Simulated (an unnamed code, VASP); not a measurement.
**Cross-check of InSe between VASP and the unnamed code**

Aim: how closely do two programs agree when they are given the same cell, functional and k mesh? Of the first pair: The structure shown is the start of the unnamed-code relaxation below; VASP solves that cell, so the two are compared at the walk's first step.

Method: plane waves, with VASP 6.6.1 beside it; PBE with D3(BJ), in the unnamed code.

## (1) The starting structure

The cell holds 4 atoms: 2 Se and 2 In. Its edges and angles: a = 4.047 Å, b = 4.047 Å, c = 37.800 Å, α = 90.0°, β = 90.0°, γ = 120.0°. It derives from InSe. Vacuum lies along c.

## (2) the unnamed code: relaxation, PBE with D3(BJ)

The unnamed code runs on its default PAW (the set named soft_2) files.

The two programs are compared at the cell with which this relaxation starts, whose forces are those of its first step.

The input, input.yaml:

```yaml
crystal:
  lattice:
    - [4.0473293151, 0.0, 0.0]
    - [-2.0236646575, 3.5050900044, 0.0]
    - [0.0, 0.0, 37.8]
  atoms:
    - { symbol: Se, position: [0.33333333, 0.66666666, 0.4297975616] }
    - { symbol: In, position: [0.66666667, 0.33333334, 0.46304079] }
    - { symbol: In, position: [0.66666667, 0.33333334, 0.53695921] }
    - { symbol: Se, position: [0.33333333, 0.66666666, 0.5702024384] }
  periodic: [true, true, false]
kpoints:
  mp_grid: { grid: [6, 6, 1] }
hamiltonian:
  xc: pbe
  dispersion: d3bj
scf:
  occupations: { method: fermi_dirac, width: 0.02 }
relax:
  f_tol: 0.01
  max_steps: 100
  cell: {}
```

On the command line:

```sh
$ dft run input.yaml --threads 3 --pin off --max-ram 92160MiB --backend cuda --devices 1 --max-vram 13GiB --events-out ev --progress --plain --runs-dir out
```

Numbers of over 12 decimals in the logs are rounded to 6 here.

The program printed:

```text
GPUs: using 1 of 1 available (devices: 1).
Engine: dft, x86_64-unknown-linux-gnu
Pseudopotentials: kind: paw
Pseudopotential: Se, paw, valence charge 16, recommended cutoff 420 eV (normal), Se.paw
Pseudopotential: In, paw, valence charge 13, recommended cutoff 420 eV (normal), In.paw
Functional definition: PBE
  parameter kappa = 0.804
  parameter beta = 0.066725
  exchange = pbe_x(kappa = kappa, mu = beta*pi^2/3)
  correlation = pbe_c(beta = beta)
device memory: the entry about to start is reckoned to put 4.5 GiB on a device that reports 57.9 GiB free (of which the cap on the GPU budget leaves the run 13.0 GiB)
GPU FFT provider: cuFFT
GPU libraries: cuBLAS 13.8.2, cuFFT 12.4.0, cuSOLVER 12.3.4
Crystal: 4 atoms, lattice volume = 536.240 Å³
Basis set: ecut = 420 eV, 10519 PW (Γ), exchange–correlation on 60×60×512 points (8 copies of the dense FFT grid, shifted against one another)
Bands: 35, of which v1, the nominal top of the filled ones, is band 29 counted from 1 (28 counted from 0)
Symmetry: 12 space group operations
Space group: P-6m2 (ITA 187), of the structure as read, at distance tolerance 8.1e-5 Å
k-points: 7 of 36 (time reversal used)
Non-local potential: Se, projectors of the file, l = 0: 2, l = 1: 2, l = 2: 3, l = 3: 1
Non-local potential: In, projectors of the file, l = 0: 2, l = 1: 2, l = 2: 2, l = 3: 2
PAW form: soft (Blöchl's): semilocal exchange-correlation on the pseudo side does not see the compensation charge
PAW one-centre angular grid: Se, 590 points (default); XC on 64 Gauss nodes
PAW one-centre angular grid: In, 590 points (default); XC on 64 Gauss nodes
Initial density: superposition of atomic densities (neutral atoms: chi_scale 0, normalization atom), corrected by the library's trained network
Initial wavefunctions: pseudopotential atomic-orbital guess
GPU buffer pool allocated for 230400 grid points (all kernels)
GPU transforms: local potential and band sums: pruned to the plane-wave sphere, on 27×27×256
Functional: x = pbe(κ = 0.804, μ = 0.219515), c = pbe(β = 0.066725)
SCF iter   1: F=—  HF=-22136.800424 eV  |F-HF|=—  |Δ(HF+E_count)|=         —  Δρ=1.01e-3  dr2=1.20e-2  ethr=1.77e-3  ⟨swp⟩=13.4  Hψ=1481  notcnv=0
preconditioner: auto → Resta (q_TF=auto, 1.883 Å⁻¹)  ε∞=1.5  [insulator: Δε(μ)=1.479 eV  Ē_g=13.842 eV  σ=0.020 eV  W_gap=1.00  n_scr=64 (ndim 8)  ℏωp=9.9 eV  f_vac=0.764  D(μ)=0.00/eV (n_scr^D=0)  ε∞_Penn≈1.5  vacuum switching on, ρ_ref=1.4e-2 e/Å³]
SCF iter   2: F=—  HF=-22136.800059 eV  |F-HF|=—  |Δ(HF+E_count)|=   3.65e-4  Δρ=4.60e-4  dr2=5.74e-3  ethr=2.08e-5  ⟨swp⟩=4.0  Hψ=564  notcnv=0  defer=9
SCF iter   3: F=—  HF=-22136.799235 eV  |F-HF|=—  |Δ(HF+E_count)|=   8.24e-4  Δρ=2.41e-4  dr2=3.87e-4  ethr=9.90e-6  ⟨swp⟩=2.9  Hψ=345  notcnv=0  defer=9
SCF iter   4: F=—  HF=-22136.799481 eV  |F-HF|=—  |Δ(HF+E_count)|=   2.46e-4  Δρ=8.63e-5  dr2=3.83e-5  ethr=6.68e-7  ⟨swp⟩=2.9  Hψ=414  notcnv=0  defer=9
SCF iter   5: F=—  HF=-22136.799635 eV  |F-HF|=—  |Δ(HF+E_count)|=   1.54e-4  Δρ=2.51e-5  dr2=3.05e-6  ethr=6.60e-8  ⟨swp⟩=3.1  Hψ=456  notcnv=0  defer=9
SCF iter   6: F=—  HF=-22136.799642 eV  |F-HF|=—  |Δ(HF+E_count)|=   7.30e-6  Δρ=6.17e-6  dr2=1.90e-7  ethr=5.26e-9  ⟨swp⟩=3.1  Hψ=402  notcnv=0  defer=9
SCF iter   7: F=-22136.799643 eV  HF=-22136.799643 eV  |F-HF|=1.94e-8  |Δ(HF+E_count)|=   4.20e-7  Δρ=1.16e-6  dr2=7.50e-9  ethr=1.72e-10  ⟨swp⟩=6.0  Hψ=1026  notcnv=0
SCF 1 converged in 7 iterations: F = -22136.799643 eV  dr2 = 7.50e-9
  greatest PAW one-centre occupation: 1.000 electrons in one spin orbital (limit 2), on the Se atom at site 0 (counted from 0), in its partial waves of l = 2
relax step   1: F+E_penalty+E_count = -22136.79964252 eV  Δ(F+E_penalty+E_count) = +0.000e0 eV  max|allowed force component| = 1.756e-1 eV/Å  Δτ_max = 0.0000 Å  P = +0.144 N/m  Ω = 536.240 Å³  fix = [c, alpha, beta]  reactions: c +0.000 N/m  (7 SCF iters, dr2 threshold 1.00e-7 eV, accepted)
[...]
relax step   4: F+E_penalty+E_count = -22136.80585161 eV  Δ(F+E_penalty+E_count) = -1.369e-4 eV  max|allowed force component| = 1.365e-2 eV/Å  Δτ_max = 0.0047 Å  P = -0.056 N/m  Ω = 531.983 Å³  energy of the carried Pulay correction = +1.746e-4 eV  fix = [c, alpha, beta]  reactions: c -0.000 N/m  (5 SCF iters, dr2 threshold 1.49e-8 eV, accepted)
[...]
relax step   5: F+E_penalty+E_count = -22136.80594832 eV  Δ(F+E_penalty+E_count) = -9.671e-5 eV  max|allowed force component| = 1.524e-3 eV/Å  Δτ_max = 0.0020 Å  P = +0.000 N/m  Ω = 531.226 Å³  energy of the carried Pulay correction = +2.059e-4 eV  fix = [c, alpha, beta]  reactions: c +0.000 N/m  (5 SCF iters, dr2 threshold 1.16e-8 eV, accepted)
[...]
relax step   6: F+E_penalty+E_count = -22136.80572924 eV  Δ(F+E_penalty+E_count) = +2.191e-4 eV  max|allowed force component| = 1.457e-3 eV/Å  Δτ_max = 0.0000 Å  P = +0.000 N/m  Ω = 531.226 Å³  fix = [c, alpha, beta]  reactions: c +0.000 N/m  stress off target by 8.17e-5 N/m on what of the cell is left free  SCF on the basis re-selected at this cell (its energy is not comparable with the rows above)  (5 SCF iters)
basis re-selected at this cell: Δ(F+E_penalty+E_count) = +2.191e-4 eV, ΔP = -0.000 N/m vs the last step (what re-selecting the basis moved, of the pressure what is left beyond the Pulay correction that the steps carried, after the strain that the cell walked since its last selection, with what the two solves' SCF thresholds leave and, on support functions, any second-order correction that the steps lacked; it is no measure of the basis error at this ecutwfc). The dense FFT grid was sized anew with the basis: this SCF ran on 27×27×256 points, the steps before it on 30×30×256, so part of this shift can come from that change (see relax.cell in the input reference). [rest of the remark cut]
SCF converged after 5 iterations
Free energy (F): -22136.805729 eV
Harris-Foulkes:  -22136.805729 eV  (|F-HF|=1.09e-10)
Internal energy: -22136.805729 eV  (E = F + TS)
E sigma→0 (E₀):  -22136.805729 eV
Fermi energy:    -5.159388 eV
--- Per-component energies (eV) ---
  E_band       = -1634.394517
  E_kinetic    = 721.828797
  E_local      = -156429.045407  (includes V_loc(G=0)·N_el)
  E_nonlocal   = -457.054583
  E_hartree    = 77546.531703
  E_xc         = -638.185242
  E_vxc        = -393.745668  (∫ρ·V_xc dr)
  E_paw        = -12132.837730  (= ΣΔE_a)
  E_vpaw       = -169.439707  (= ΣTr[D̂ρ^β])
  E_aug_tail   = -0.001150  (compensation charges beyond the density's cutoff)
  E_ewald      = 69252.843082
  E_disp       = -0.885200  (pairwise vdW)
  E_smearing   = -0.000000  (= −TS)
  E_closure    = -0.000000  (closes the sum)
  Σ components = -22136.805729   (vs F -22136.805729, Δ=0.00e0)
--- Forces (eV/Å), atoms counted from 1 ---
  atom   1  Se     0.00000000     0.00000000     0.00022924
  atom   2  In    -0.00000000    -0.00000000    -0.00145745
  atom   3  In    -0.00000000    -0.00000000     0.00145745
  atom   4  Se     0.00000000     0.00000000    -0.00022924
  max |Σ_I F_I| component: 1.39e-17 eV/Å
--- 2D stress c σ (N/m, compression-positive) ---
        0.000082      -0.000000       0.000000
       -0.000000       0.000082       0.000000
        0.000000       0.000000       0.000000
  P = ½ c Tr σ = 0.0001 N/m
--- Band table (eV; the first three rows and the last of 7) ---
  k-point 0: bands = [... 25 lower, -6.4381, -6.3644, -6.3644, -6.0583, -4.3650, -3.1481, -0.9145 (-0.9145°), -0.9145 (-0.9145°), ... 2 higher]
  k-point 1: bands = [... 25 lower, -7.3829, -6.7431, -6.6353, -5.9898, -3.4506, -2.4827, -1.5787 (-1.5787°), -0.7129 (-0.7129°), ... 2 higher]
  k-point 2: bands = [... 25 lower, -7.6799, -7.2543, -7.0965, -6.3291, -3.4727, -3.3492, -1.4469, -1.1607, ... 2 higher]
  k-point 6: bands = [... 25 lower, -8.7162, -7.7044, -7.2466, -7.0577, -3.4141, -2.8802, -1.9428, -0.9337, ... 2 higher]
  ° read free of the cell's end (the report's vacuum.weakly_bound_levels)
--- Relaxed structure (5 steps of the walk, 4 accepted, 1 SCFs on fresh bases) ---
  F+E_penalty+E_count = -22136.80572924 eV   max|allowed force component| = 1.457e-3 eV/Å   (the final SCF, on the basis selected at the relaxed cell)
  cell:  # Å, volume = 531.2258 Å³
    - [4.028361, -2.8732172553551005e-11, 0.0]
    - [-2.014180, 3.488663, 0.0]
    - [0.0, 0.0, 37.8]
  atoms:
    - { symbol: Se, position: [0.333333, 0.666667, 0.428793] }
    - { symbol: In, position: [0.666667, 0.333333, 0.463038] }
    - { symbol: In, position: [0.666667, 0.333333, 0.536962] }
    - { symbol: Se, position: [0.333333, 0.666667, 0.571207] }
```

Wall time 20 s (1 × NVIDIA H100 80GB HBM3 (shared by up to 6 runs) with 3 threads of AMD EPYC 7R13 (Zen 3), shared host); peak memory 1.1 GiB.

Reading the cycles: dr2 is the Hartree energy of the density residual (eV), the measure of convergence; HF is the Harris–Foulkes estimate of the energy, which meets the free energy F at convergence.

## (3) VASP: single point, PBE with D3(BJ), start cell, pair 1

The same cell, functional, mesh and smearing now go to VASP, with its own data sets.

Lines of VASP's logs that name or quote its potential files are left out.

The input, INCAR:

```
SYSTEM = InSe
PREC = Accurate
ENCUT = 400
EDIFF = 1E-06
NELM = 120
ISMEAR = -1
SIGMA = 0.02
LREAL = .FALSE.
ALGO = Normal
GGA = PE
IVDW = 12
NBANDS = 25
LORBIT = 11
LWAVE = .FALSE.
LCHARG = .FALSE.
ISIF = 2
LDIPOL = .TRUE.
IDIPOL = 3
DIPOL = 0.5 0.5 0.5
LVHAR = .TRUE.
LASPH = .TRUE.
GGA_COMPAT = .FALSE.
EFERMI = MIDGAP
NELMDL = -8
```

The input, POSCAR:

```
InSe
1.0
    4.0473290000      0.0000000000      0.0000000000
   -2.0236650000      3.5050900000      0.0000000000
    0.0000000000      0.0000000000     37.8000000000
Se In
2 2
Direct
    0.3333334632      0.6666667618      0.4297975661
    0.3333334632      0.6666667618      0.5702024339
    0.6666667838      0.3333332382      0.4630407937
    0.6666667838      0.3333332382      0.5369592063
```

The input, KPOINTS:

```
Automatic mesh
0
Gamma
6 6 1
0 0 0
```

Potentials, in the order of the species: Se and In_d (PBE family, release 64).

On the command line:

```sh
$ mpirun -np 1 vasp_std
```

The program printed:

```text
[banner, memory and clock lines left out]
running    1 mpi-ranks, on    1 nodes
 distrk:  each k-point on    1 cores,    1 groups
 distr:  one band on    1 cores,    1 groups

 POSCAR found type information on POSCAR SeIn
 POSCAR found :  2 types and       4 ions
 LDA part: xc-table for (Slater+PW92), standard interpolation
 POSCAR, INCAR and KPOINTS ok, starting setup
 FFT: planning ... GRIDC
 FFT: planning ... GRID_SOFT
 FFT: planning ... GRID
 WAVECAR not read
 entering main loop
       N       E                     dE             d eps       ncg     rms          rms(c)
DAV:   1     0.264299890026E+03    0.26430E+03   -0.13139E+04   438   0.926E+02
DAV:   2     0.146689885508E+02   -0.24963E+03   -0.24611E+03   422   0.266E+02
DAV:   3    -0.138735209876E+02   -0.28543E+02   -0.28389E+02   452   0.111E+02
DAV:   4    -0.146423481090E+02   -0.76883E+00   -0.76781E+00   441   0.232E+01
DAV:   5    -0.146695199765E+02   -0.27172E-01   -0.27170E-01   546   0.375E+00
DAV:   6    -0.146699691206E+02   -0.44914E-03   -0.44914E-03   531   0.428E-01
DAV:   7    -0.146699785197E+02   -0.93991E-05   -0.93990E-05   539   0.548E-02
DAV:   8    -0.146699787490E+02   -0.22925E-06   -0.22933E-06   428   0.989E-03    0.640E+00
DAV:   9    -0.142107687709E+02    0.45921E+00   -0.10464E+00   455   0.159E+01    0.396E+00
DAV:  10    -0.141992724465E+02    0.11496E-01   -0.52032E-01   493   0.512E+00    0.869E-01
DAV:  11    -0.141930001223E+02    0.62723E-02   -0.53510E-02   529   0.275E+00    0.558E-01
DAV:  12    -0.141939751644E+02   -0.97504E-03   -0.78778E-03   408   0.439E-01    0.112E-01
DAV:  13    -0.141939972853E+02   -0.22121E-04   -0.50193E-04   579   0.234E-01    0.677E-02
DAV:  14    -0.141940769929E+02   -0.79708E-04   -0.28840E-04   400   0.951E-02    0.184E-02
[...]
DAV:  18    -0.141942920791E+02   -0.10672E-03   -0.10352E-05   332   0.118E-02    0.205E-03
DAV:  19    -0.141943220707E+02   -0.29992E-04   -0.17076E-06   335   0.527E-03    0.156E-03
DAV:  20    -0.141943472421E+02   -0.25171E-04   -0.75907E-07   294   0.289E-03    0.702E-04
DAV:  21    -0.141943569675E+02   -0.97255E-05   -0.16424E-07   322   0.319E-03    0.609E-04
DAV:  22    -0.141943637990E+02   -0.68314E-05   -0.10028E-07   270   0.161E-03    0.272E-04
DAV:  23    -0.141943663575E+02   -0.25585E-05   -0.81993E-08   295   0.919E-04    0.176E-04
DAV:  24    -0.141943675472E+02   -0.11897E-05   -0.22467E-08   263   0.844E-04    0.131E-04
DAV:  25    -0.141943678828E+02   -0.33559E-06   -0.36468E-09   242   0.411E-04
   1 F= -.15076185E+02 E0= -.15076185E+02  d E =-.599083E-16
```

[end of part 1 of 2]

[Lines on the potential files, build, host, timing and source positions are cut from VASP's logs without a mark.]

[Logs are printed without paths, hosts, clocks, repeated set-up lines and the standing remarks that a program may print on its own settings, such as how far it seeks lower states.]

[Hosts, paths, dates, database ids (printed as entryN), source tags and the programs' standing remarks are cut or masked in the printed files.]

[VASP runs that did not converge can be left out without a line of their own.]
